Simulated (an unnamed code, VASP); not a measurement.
**Cross-check of BAs between VASP and the unnamed code**

Aim: how closely do two programs agree when they are given the same cell, functional and k mesh? The cell is taken from a series of runs on this material, whose earlier steps may have relaxed, scaled, displaced or heated it; both programs get it as it stands.

Method: plane waves, with VASP 6.6.1 beside it; PBE, in the unnamed code.

## Step 1: The structure

The structure is orthorhombic, space group Imm2 (No. 44). Conventional cell: a = 3.400 Å, b = 3.435 Å, c = 4.798 Å, α = 90.00°, β = 90.00°, γ = 90.00°. Nearest to B lie 4 As at 2.08 to 2.09 Å. Nearest to As lie 4 B at 2.08 to 2.09 Å. Farther neighbours are not listed.

## Step 2: unnamed code: zone-centre phonons, PBE, pair 1

The unnamed code runs on its PAW soft_1 files.

Second derivatives magnify differences that forces hide, and they need a tight electronic threshold.

input.yaml reads:

```yaml
crystal:
  lattice:
    - [0.0122466732, 2.4164639784, 2.3990553114]
    - [2.4164639784, 0.0122466732, 2.3990553114]
    - [2.4287106515, 2.4287106515, -1.0e-10]
  atoms:
    - { symbol: B, position: [-0.0004201157, -0.0004201157, 0.0004201157] }
    - { symbol: As, position: [0.7504201157, 0.7504201157, 0.7495798843] }
kpoints:
  mp_grid: { grid: [12, 12, 12] }
hamiltonian:
  xc: pbe
  pseudopotentials: { kind: paw, paw: { folder: soft_1 } }
scf:
  occupations: { method: fixed }
output:
  eigenvalues: true
phonons:
  method: dfpt
```

On the command line:

```console
$ dft run input.yaml --threads 4 --pin off --max-ram 10240MiB --backend cpu --events-out ev --progress --plain --runs-dir out
```

Numbers of over 12 decimals in the logs are rounded to 6 here.

The log of the run:

```text
zone centre: on kpoints.mp_grid the ground state, and the responses unless they are solved on pairs of k-points, stand on 476 of the mesh's 1728 k-points, reduced under 2 symmetry operations, with k and −k counted as one. Each operation leaves every solved displacement unchanged or reverses it
Engine: dft, aarch64-unknown-linux-gnu
Pseudopotentials: kind: paw
Pseudopotential: B, paw, valence charge 3, recommended cutoff 420 eV (normal), soft_1/B.paw
Pseudopotential: As, paw, valence charge 15, recommended cutoff 420 eV (normal), soft_1/As.paw
Functional definition: PBE
  parameter kappa = 0.804
  parameter beta = 0.066725
  exchange = pbe_x(kappa = kappa, mu = beta*pi^2/3)
  correlation = pbe_c(beta = beta)
Crystal: 2 atoms, lattice volume = 28.017 Å³
Basis set: ecut = 420 eV, 537 PW (Γ), exchange–correlation on 48×48×48 points (8 copies of the dense FFT grid, shifted against one another)
Bands: 13, of which v1, the nominal top of the filled ones, is band 9 counted from 1 (8 counted from 0)
Symmetry: 4 space group operations
k-points: 476 of 1728 (irreducible under 2 space group operations, time reversal used)
Non-local potential: B, projectors of the file, l = 0: 2, l = 1: 2, l = 2: 1
Non-local potential: As, projectors of the file, l = 0: 2, l = 1: 2, l = 2: 3, l = 3: 1
PAW form: soft (Blöchl's): semilocal exchange-correlation on the pseudo side does not see the compensation charge
PAW one-centre angular grid: B, 110 points (default); XC on 64 Gauss nodes
PAW one-centre angular grid: As, 590 points (default); XC on 64 Gauss nodes
Initial density: superposition of atomic densities (chi_scale 0.1, normalization cell, long waves kept (reshape's long-wave potential 0.00 eV rms))
Initial wavefunctions: pseudopotential atomic-orbital guess
Functional: x = pbe(κ = 0.804, μ = 0.219515), c = pbe(β = 0.066725)
SCF iter   1: F=—  HF=-5012.698064 eV  |F-HF|=—  |Δ(HF+E_count)|=         —  Δρ=7.44e-2  dr2=2.03e0  ethr=3.10e-3  ⟨swp⟩=4.4  Hψ=31541  notcnv=0  defer=588
preconditioner: auto → none  [insulator: Δε(μ)=1.622 eV  Ē_g=12.212 eV  n_scr=8 (ndim 8)  ℏωp=19.8 eV  f_vac=0.000  ε∞_Penn≈3.6]
SCF iter   2: F=—  HF=-5012.141422 eV  |F-HF|=—  |Δ(HF+E_count)|=   5.57e-1  Δρ=2.53e-2  dr2=1.59e-1  ethr=3.10e-3  ⟨swp⟩=2.5  Hψ=13491  notcnv=0  defer=738
SCF iter   3: F=—  HF=-5012.110241 eV  |F-HF|=—  |Δ(HF+E_count)|=   3.12e-2  Δρ=1.11e-2  dr2=2.33e-2  ethr=8.84e-4  ⟨swp⟩=2.4  Hψ=9552  notcnv=0  defer=901
SCF iter   4: F=—  HF=-5012.109933 eV  |F-HF|=—  |Δ(HF+E_count)|=   3.08e-4  Δρ=4.24e-3  dr2=3.90e-3  ethr=1.30e-4  ⟨swp⟩=2.9  Hψ=10196  notcnv=0  defer=944
SCF iter   5: F=—  HF=-5012.109273 eV  |F-HF|=—  |Δ(HF+E_count)|=   6.60e-4  Δρ=8.88e-4  dr2=1.54e-4  ethr=2.17e-5  ⟨swp⟩=3.0  Hψ=11404  notcnv=0  defer=952
SCF iter   6: F=—  HF=-5012.109294 eV  |F-HF|=—  |Δ(HF+E_count)|=   2.16e-5  Δρ=1.07e-4  dr2=2.04e-6  ethr=8.57e-7  ⟨swp⟩=3.0  Hψ=11242  notcnv=0  defer=878
SCF iter   7: F=—  HF=-5012.109296 eV  |F-HF|=—  |Δ(HF+E_count)|=   2.06e-6  Δρ=7.66e-6  dr2=1.13e-8  ethr=1.13e-8  ⟨swp⟩=2.0  Hψ=8110  notcnv=0
SCF iter   8: F=—  HF=-5012.109297 eV  |F-HF|=—  |Δ(HF+E_count)|=   2.10e-8  Δρ=8.69e-7  dr2=2.15e-10  ethr=6.27e-11  ⟨swp⟩=2.0  Hψ=8189  notcnv=0
SCF iter   9: F=-5012.109297 eV  HF=-5012.109297 eV  |F-HF|=4.55e-12  |Δ(HF+E_count)|=  2.82e-11  Δρ=1.97e-7  dr2=1.04e-11  ethr=1.00e-12  ⟨swp⟩=8.0  Hψ=37609  notcnv=0
SCF 1 converged in 9 iterations: F = -5012.109297 eV  dr2 = 1.04e-11
  greatest PAW one-centre occupation: 0.999 electrons in one spin orbital (limit 2), on the As atom at site 1 (counted from 0), in its partial waves of l = 2
DFPT response loops at Γ: preconditioner auto → none (the input reference at scf.mixing.eps_inf says where Resta's filter doesn't serve); β = 0.50; Broyden in place of MSR1
SCF converged after 9 iterations
Free energy (F): -5012.109297 eV
Harris-Foulkes:  -5012.109297 eV  (|F-HF|=4.55e-12)
Internal energy: -5012.109297 eV  (E = F + TS)
E sigma→0 (E₀):  -5012.109297 eV
Fermi energy:    10.319741 eV
--- Per-component energies (eV) ---
  E_band       = -224.428848
  E_kinetic    = 145.700311
  E_local      = -1979.050420  (includes V_loc(G=0)·N_el)
  E_nonlocal   = -384.213072
  E_hartree    = 1110.722749
  E_xc         = -102.923675
  E_vxc        = -112.076075  (∫ρ·V_xc dr)
  E_paw        = -2092.419102  (= ΣΔE_a)
  E_vpaw       = -116.235066  (= ΣTr[D̂ρ^β])
  E_aug_tail   = -0.000003  (compensation charges beyond the density's cutoff)
  E_ewald      = -1709.926085
  E_smearing   = -0.000000  (= −TS)
  E_closure    = 0.000000  (closes the sum)
  Σ components = -5012.109297   (vs F -5012.109297, Δ=0.00e0)
--- Band table (eV; the first three rows and the last of 476) ---
  k-point 0: bands = [... 5 lower, -4.8765, 10.2181, 10.2883, 10.3197, 13.4609, 13.4765, 13.6138, 14.6102]
  k-point 1: bands = [... 5 lower, -4.7663, 9.2081, 10.0788, 10.0818, 13.6259, 13.7584, 13.8855, 15.2490]
  k-point 2: bands = [... 5 lower, -4.4396, 7.3217, 9.6297, 9.6442, 13.4930, 14.3406, 14.4537, 16.6490]
  k-point 475: bands = [... 5 lower, -0.8044, 1.9475, 6.1971, 6.3447, 11.5904, 11.7963, 21.3793, 21.4314]
--- Phonons (Γ-DFPT): 4 representative perturbations + reference, on 476 of 1728 k-points (Σ response iterations 12) ---
  k mesh reduced under 2 symmetry operations, with k and −k counted as one. Each operation leaves every solved displacement unchanged or reverses it
  ASR residual: 7.584e-5 → 0.000e0 eV/Å²; symmetrization residual: 4.552e-7 eV/Å²
  ASR residual per site (eV/Å²): 2.51e-5 7.58e-5
  Γ frequencies (cm⁻¹): 0.00 0.00 0.00 666.65 672.61 677.00
  non-analytic LO–TO correction: not included (Born effective charges unavailable; polar crystals: no LO–TO splitting at Γ)
```

It took 15 s on 4 threads of Arm Neoverse V2, shared host; peak memory 0.77 GiB.

In the SCF lines HF is the Harris–Foulkes energy and dr2 the Hartree energy of the density residual, in eV; the loop may stop once dr2 is under the threshold and the program's other checks hold. Hψ counts applications of the Hamiltonian.

## Step 3: VASP: zone-centre phonons, PBE, pair 1

The same cell, functional and mesh now go to VASP, with its own data sets.

Lines of VASP's logs that name or quote its potential files are left out.

INCAR reads:

```
SYSTEM = BAs
PREC = Accurate
ENCUT = 500
EDIFF = 1E-08
NELM = 120
ISMEAR = 0
SIGMA = 0.01
LREAL = .FALSE.
ALGO = Normal
GGA = PE
NBANDS = 10
LORBIT = 11
LWAVE = .FALSE.
LCHARG = .FALSE.
ISIF = 2
IBRION = 8
LASPH = .TRUE.
GGA_COMPAT = .FALSE.
EFERMI = MIDGAP
KPAR = 2
```

POSCAR reads:

```
BAs
1.0
    0.0122466732      2.4164639784      2.3990553114
    2.4164639784      0.0122466732      2.3990553114
    2.4287106515      2.4287106515     -0.0000000001
B As
1 1
Direct
    0.9995798843      0.9995798843      0.0004201157
    0.7504201157      0.7504201157      0.7495798843
```

KPOINTS reads:

```
Automatic mesh
0
Gamma
12 12 12
0 0 0
```

PAW data sets: B and As (PBE family, release 64).

On the command line:

```console
$ mpirun -np 2 vasp_std
```

The log of the run:

```text
[banner, memory and clock lines left out]
running    2 mpi-ranks, on    1 nodes
 distrk:  each k-point on    1 cores,    2 groups
 distr:  one band on    1 cores,    1 groups

 POSCAR found type information on POSCAR B As
 POSCAR found :  2 types and       2 ions
 LDA part: xc-table for (Slater+PW92), standard interpolation
 POSCAR, INCAR and KPOINTS ok, starting setup
 FFT: planning ... GRIDC
 FFT: planning ... GRID_SOFT
 FFT: planning ... GRID
 WAVECAR not read
 entering main loop
       N       E                     dE             d eps       ncg     rms          rms(c)
DAV:   1     0.119661903106E+02    0.11966E+02   -0.37181E+03  5608   0.683E+02
DAV:   2    -0.113476688594E+02   -0.23314E+02   -0.22281E+02  7776   0.104E+02
DAV:   3    -0.119968395867E+02   -0.64917E+00   -0.64812E+00  6658   0.172E+01
DAV:   4    -0.119985694749E+02   -0.17299E-02   -0.17298E-02  6820   0.101E+00
DAV:   5    -0.119985722142E+02   -0.27393E-05   -0.27393E-05  6626   0.400E-02    0.474E+00
DAV:   6    -0.114708639023E+02    0.52771E+00   -0.15596E+00  6038   0.538E+00    0.232E+00
DAV:   7    -0.114177279614E+02    0.53136E-01   -0.17488E-01  6912   0.221E+00    0.957E-01
DAV:   8    -0.114113168407E+02    0.64111E-02   -0.20183E-02  6218   0.852E-01    0.984E-02
DAV:   9    -0.114116263333E+02   -0.30949E-03   -0.73730E-04  6470   0.168E-01    0.559E-02
DAV:  10    -0.114117915261E+02   -0.16519E-03   -0.22039E-04  6144   0.956E-02    0.129E-02
DAV:  11    -0.114117971989E+02   -0.56729E-05   -0.61547E-06  7122   0.177E-02    0.107E-02
DAV:  12    -0.114117973198E+02   -0.12088E-06   -0.27798E-06  6146   0.984E-03    0.306E-03
DAV:  13    -0.114117973690E+02   -0.49210E-07   -0.81521E-08  6956   0.199E-03    0.106E-03
DAV:  14    -0.114117974831E+02   -0.11406E-06   -0.15172E-08  6096   0.871E-04    0.625E-05
DAV:  15    -0.114117974895E+02   -0.64201E-08   -0.39778E-10  3564   0.155E-04
   1 F= -.11411797E+02 E0= -.11411797E+02  d E =0.000000E+00
 Linear response reoptimize wavefunctions to high precision
DAV:   1    -0.114117974810E+02    0.84935E-08   -0.91310E-11  3966   0.575E-05
DAV:   2    -0.114117974810E+02   -0.67075E-11   -0.34344E-12  3374   0.132E-05
 Linear response DOF=           4
 Linear response progress:
  Degree of freedom:   1/  4
       N       E                     dE             d eps       ncg     rms          rms(c)
RMM:   1    -0.426735173085E-01   -0.42674E-01    0.34979E-03 41714   0.108E+00
RMM:   2    -0.398422099528E-01    0.28313E-02   -0.10770E-03 27215   0.217E-01    0.918E-02
RMM:   3    -0.399188356495E-01   -0.76626E-04   -0.10732E-04 29054   0.600E-02    0.493E-02
RMM:   4    -0.401783877522E-01   -0.25955E-03   -0.10060E-04 28213   0.573E-02    0.791E-03
RMM:   5    -0.401477085787E-01    0.30679E-04   -0.10177E-06 29856   0.923E-03    0.685E-04
RMM:   6    -0.401450798755E-01    0.26287E-05   -0.11841E-08 29966   0.845E-04    0.332E-04
RMM:   7    -0.401444894684E-01    0.59041E-06   -0.60757E-09 30111   0.413E-04    0.509E-05
RMM:   8    -0.401446779131E-01   -0.18844E-06    0.11255E-08 30631   0.964E-05    0.166E-05
RMM:   9    -0.401446419138E-01    0.35999E-07    0.79498E-08 31270   0.397E-05    0.469E-06
RMM:  10    -0.401446452632E-01   -0.33493E-08    0.32992E-07 30611   0.205E-05    0.547E-07
RMM:  11    -0.401446495571E-01   -0.42940E-08    0.31025E-09 25467   0.137E-05    0.161E-07
 first order change of Fermi-energy   0.44976E-04
 force on displaced ion       1 direction 1 : -15.904   0.247   0.000
 Linear response progress:
  Degree of freedom:   2/  4
       N       E                     dE             d eps       ncg     rms          rms(c)
RMM:   1    -0.423607681865E-01   -0.42361E-01    0.49937E-03 13086   0.108E+00
RMM:   2    -0.398314164318E-01    0.25294E-02   -0.10615E-03  8779   0.213E-01    0.913E-02
RMM:   3    -0.399050619072E-01   -0.73645E-04   -0.10350E-04  9245   0.596E-02    0.490E-02
RMM:   4    -0.401617436038E-01   -0.25668E-03   -0.95913E-05  9034   0.569E-02    0.795E-03
RMM:   5    -0.401318939496E-01    0.29850E-04   -0.97781E-07  9510   0.918E-03    0.728E-04
RMM:   6    -0.401290731158E-01    0.28208E-05   -0.11865E-08  9542   0.917E-04    0.325E-04
RMM:   7    -0.401285256319E-01    0.54748E-06   -0.15149E-09  9639   0.357E-04    0.797E-05
RMM:   8    -0.401285460524E-01   -0.20420E-07   -0.25636E-09  9760   0.124E-04    0.224E-05
RMM:   9    -0.401285593112E-01   -0.13259E-07   -0.31070E-09  9895   0.544E-05    0.482E-06
RMM:  10    -0.401285824252E-01   -0.23114E-07   -0.21686E-09 10139   0.169E-05    0.235E-06
RMM:  11    -0.401285850379E-01   -0.26127E-08   -0.13023E-09  9027   0.154E-05    0.151E-07
 first order change of Fermi-energy   0.36436E+00
 force on displaced ion       1 direction 3 :  -0.000  -0.000 -15.934
 Linear response progress:
  Degree of freedom:   3/  4
       N       E                     dE             d eps       ncg     rms          rms(c)
RMM:   1    -0.391278428510E-01   -0.39128E-01    0.32752E-02 42584   0.114E+00
RMM:   2    -0.369445609390E-01    0.21833E-02   -0.95383E-04 27666   0.214E-01    0.934E-02
RMM:   3    -0.368103845604E-01    0.13418E-03   -0.16813E-05 29704   0.295E-02    0.556E-02
RMM:   4    -0.368150753905E-01   -0.46908E-05   -0.24714E-05 28976   0.365E-02    0.359E-03
RMM:   5    -0.368147956156E-01    0.27977E-06   -0.14237E-07 30505   0.376E-03    0.856E-04
RMM:   6    -0.368122245772E-01    0.25710E-05   -0.36653E-08 30056   0.103E-03    0.233E-04
RMM:   7    -0.368099018977E-01    0.23227E-05    0.53184E-08 30736   0.387E-04    0.347E-05
RMM:   8    -0.368098621749E-01    0.39723E-07    0.42168E-08 31641   0.477E-05    0.244E-05
RMM:   9    -0.368100042816E-01   -0.14211E-06    0.21489E-08 30962   0.469E-05    0.298E-06
 first order change of Fermi-energy   0.20176E-04
 force on displaced ion       2 direction 1 : -15.902   0.246   0.000
 Linear response progress:
  Degree of freedom:   4/  4
       N       E                     dE             d eps       ncg     rms          rms(c)
RMM:   1    -0.387108832918E-01   -0.38711E-01    0.35041E-02 13332   0.113E+00
RMM:   2    -0.368946548166E-01    0.18162E-02   -0.90904E-04  8903   0.211E-01    0.926E-02
RMM:   3    -0.367588167517E-01    0.13584E-03   -0.21066E-05  9497   0.296E-02    0.552E-02
RMM:   4    -0.367560198345E-01    0.27969E-05   -0.28346E-05  9252   0.366E-02    0.362E-03
RMM:   5    -0.367564759255E-01   -0.45609E-06   -0.48821E-07  9728   0.369E-03    0.117E-03
RMM:   6    -0.367538599549E-01    0.26160E-05   -0.14035E-08  9458   0.149E-03    0.208E-04
RMM:   7    -0.367526906015E-01    0.11694E-05   -0.77241E-09  9879   0.229E-04    0.900E-05
RMM:   8    -0.367516971483E-01    0.99345E-06   -0.20271E-09  9651   0.184E-04    0.203E-05
RMM:   9    -0.367517229130E-01   -0.25765E-07   -0.48232E-10 10208   0.360E-05    0.785E-06
RMM:  10    -0.367517715793E-01   -0.48666E-07   -0.80679E-10 10073   0.216E-05    0.727E-07
RMM:  11    -0.367517693343E-01    0.22450E-08   -0.21216E-09  8223   0.117E-05    0.239E-07
 first order change of Fermi-energy  -0.36374E+00
 force on displaced ion       2 direction 3 :  -0.000  -0.000 -15.931
 Linear response finished
```

Parts of OUTCAR (step 3):

```text
ion  position               nearest neighbor table
   1  1.000  1.000  0.000-   2 2.08   2 2.08   2 2.09   2 2.09
   2  0.750  0.750  0.750-   1 2.08   1 2.08   1 2.09   1 2.09

  LATTYP: Found a body centered orthorhombic cell.
 ALAT       =     3.4000767199
 B/A-ratio  =     1.0101876591
 C/A-ratio  =     1.4111771640

 Subroutine GETGRP returns: Found  4 space group operations
 (whereof  4 operations were pure point group operations)

The static configuration has the point symmetry C_2v.

 Found    280 irreducible k-points:

   k-points           NKPTS =    280   k-points in BZ     NKDIM =    280   number of bands    NBANDS=     10

   dimension x,y,z NGX =    28 NGY =   28 NGZ =   28
   dimension x,y,z NGXF=    56 NGYF=   56 NGZF=   56

   ENCUT  =  500.0 eV  36.75 Ry    6.06 a.u.   6.21  6.21  6.26*2*pi/ulx,y,z

   NELECT =       8.0000    total number of electrons

 k-points in reciprocal lattice and weights: Automatic mesh
   0.00000000  0.00000000  0.00000000       0.001
   0.08333333 -0.00000000 -0.00000000       0.002
   0.16666667  0.00000000  0.00000000       0.002
   0.25000000 -0.00000000  0.00000000       0.002
   0.33333333  0.00000000 -0.00000000       0.002
   0.41666667  0.00000000 -0.00000000       0.002
   0.50000000 -0.00000000  0.00000000       0.001
   0.08333333  0.08333333 -0.00000000       0.001
   0.16666667  0.08333333 -0.00000000       0.002
[...]
0.25000000  0.25000000  0.50000000       0.001
  -0.25000000  0.25000000  0.50000000       0.001

 average (electrostatic) potential at core
       1 -27.1306       2 -49.0457

  Total       -0.1484254     -0.1484254      0.1000090     -0.2523227      0.0000000      0.0000000
  in kB       -8.4878750     -8.4878750      5.7191279    -14.4293638      0.0000000      0.0000000
  external PRESSURE =      -3.7522074 kB  Pullay stress =       0.0000000 kB

  energy-cutoff  :      500.00
  volume of cell :       28.02
      direct lattice vectors                 reciprocal lattice vectors
     0.012246673  2.416463978  2.399055311    -0.207967890  0.207967890  0.208415370
     2.416463978  0.012246673  2.399055311     0.207967890 -0.207967890  0.208415370
     2.428710651  2.428710651 -0.000000000     0.205870551  0.205870551 -0.208415370

 POSITION                                       TOTAL-FORCE (eV/Angst)
 -----------------------------------------------------------------------------------
      2.42871      2.42871      4.79609        -0.000000     -0.000000     -0.002323
      3.64307      3.64307      3.60060         0.000000      0.000000      0.002323
 -----------------------------------------------------------------------------------
    total drift:                                0.000000      0.000000      0.000023

 Eigenvectors and eigenvalues of the dynamical matrix
 ----------------------------------------------------

   1 f  =   20.439665 THz   128.426206 2PiTHz  681.793851 cm-1    84.531626 meV
             X         Y         Z           dx          dy          dz
      2.428711  2.428711  4.796095    -0.661028    0.661028    0.000000
      3.643066  3.643066  3.600599     0.251081   -0.251081   -0.000000

   2 f  =   20.302521 THz   127.564500 2PiTHz  677.219195 cm-1    83.964441 meV
             X         Y         Z           dx          dy          dz
      2.428711  2.428711  4.796095     0.000000    0.000000    0.934839
      3.643066  3.643066  3.600599    -0.000000   -0.000000   -0.355071

   3 f  =   20.125338 THz   126.451229 2PiTHz  671.309019 cm-1    83.231673 meV
             X         Y         Z           dx          dy          dz
      2.428711  2.428711  4.796095     0.661026    0.661026   -0.000000
      3.643066  3.643066  3.600599    -0.251087   -0.251087    0.000000

   4 f/i=    0.000332 THz     0.002083 2PiTHz    0.011060 cm-1     0.001371 meV
             X         Y         Z           dx          dy          dz
      2.428711  2.428711  4.796095    -0.251087   -0.251088   -0.000000
      3.643066  3.643066  3.600599    -0.661026   -0.661026   -0.000000

   5 f/i=    0.000547 THz     0.003437 2PiTHz    0.018245 cm-1     0.002262 meV
             X         Y         Z           dx          dy          dz
      2.428711  2.428711  4.796095     0.251081   -0.251081   -0.000000
      3.643066  3.643066  3.600599     0.661029   -0.661028   -0.000000

   6 f/i=    0.000784 THz     0.004923 2PiTHz    0.026137 cm-1     0.003241 meV
             X         Y         Z           dx          dy          dz
      2.428711  2.428711  4.796095    -0.000000    0.000000   -0.355071
      3.643066  3.643066  3.600599    -0.000000    0.000000   -0.934839

 ELASTIC MODULI CONTR FROM IONIC RELAXATION (kBar)
 Direction    XX          YY          ZZ          XY          YZ          ZX
 --------------------------------------------------------------------------------
 XX          -0.2221     -0.2221     -0.3570      5.6865      0.0000     -0.0000
 YY          -0.2221     -0.2221     -0.3570      5.6865     -0.0000      0.0000
 ZZ          -0.3570     -0.3570     -0.5738      9.1401      0.0000      0.0000
 XY           5.6865      5.6865      9.1401   -145.5829      0.0000      0.0000
 YZ           0.0000     -0.0000      0.0000      0.0000   -142.5273     14.9830
 ZX          -0.0000      0.0000      0.0000      0.0000     14.9830   -138.7758
 --------------------------------------------------------------------------------
```

## Step 4: Side by side

Known differences besides the potentials themselves: fixed occupations in the unnamed code, narrow Gaussian smearing in VASP; the data sets hold 18 valence electrons in the unnamed code (on its PAW soft_1 files) and 8 in VASP; the cutoff is 420 eV in the unnamed code and 500 eV in VASP. Total energies have different zeros and are not compared.

The two programs side by side:

```csv
quantity,unnamed code,VASP,difference
optical mode 1 (cm⁻¹),666.6,671.3,-0.69 %
optical mode 2 (cm⁻¹),672.6,677.2,-0.68 %
optical mode 3 (cm⁻¹),677.0,681.8,-0.70 %
```

Modes are paired by rising frequency, not by their patterns, so a pair may set unlike modes beside each other; they are those without the splitting of longitudinal modes.

(Continued in part 2 of 2.)

[Lines on the potential files, build, host, timing and source positions are cut from VASP's logs without a mark.]

[Logs are printed without paths, hosts, clocks, repeated set-up lines and the standing remarks that a program may print on its own settings, such as how far it seeks lower states.]

[Hosts, paths, dates, database ids (printed as entryN), source tags and the programs' standing remarks are cut or masked in the printed files.]

[VASP runs that did not converge can be left out without a line of their own.]
